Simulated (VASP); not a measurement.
A run of VASP 6.6.1 is set up as follows.

File INCAR:

```
PREC     = Accurate       # precision mode
ENCUT    = 520            # plane-wave cutoff, eV
EDIFF    = 1E-6           # SCF threshold, eV
ISMEAR   = 0              # smearing method
SIGMA    = 0.1            # smearing width, eV
LREAL    = F              # projectors in reciprocal space
LASPH    = T              # aspherical terms in the spheres
NELM     = 100            # most SCF steps
ALGO     = Normal         # electronic algorithm
ISIF     = 2              # what is computed and relaxed
LWAVE    = F              # write WAVECAR
LCHARG   = F              # write CHGCAR
GGA      = PE             # functional
NBANDS   = 18             # bands
```

KPOINTS

```
Automatic mesh
0
Gamma
  6 6 6
```

POSCAR

```
CuPd
1.0
    3.0153678801      0.0000000000      0.0000000000
    0.0000000000      3.0153678801      0.0000000000
    0.0000000000      0.0000000000      3.0153678801
Cu Pd
1 1
Direct
    0.0000000000      0.0000000000      0.0000000000
    0.5000000000      0.5000000000      0.5000000000
```

Potentials or basis: VASP PAW PBE potentials, release 64 (Cu, Pd).

The run is started by

```sh
$ cat potpaw_PBE.64/Cu/POTCAR potpaw_PBE.64/Pd/POTCAR > POTCAR
$ mpirun -np 1 vasp_std > vasp.out
```

Task: Estimate the pressure.

Result: 0.3 GPa.

Task: Predict the band gap on the k mesh.

Result: None (metal or under the smearing width).

The PBE single point behind this (2 atoms in its input) needed 6.4 s of wall time on one MPI rank of AMD EPYC 9R45 (Zen 5). The host was shared with other jobs.
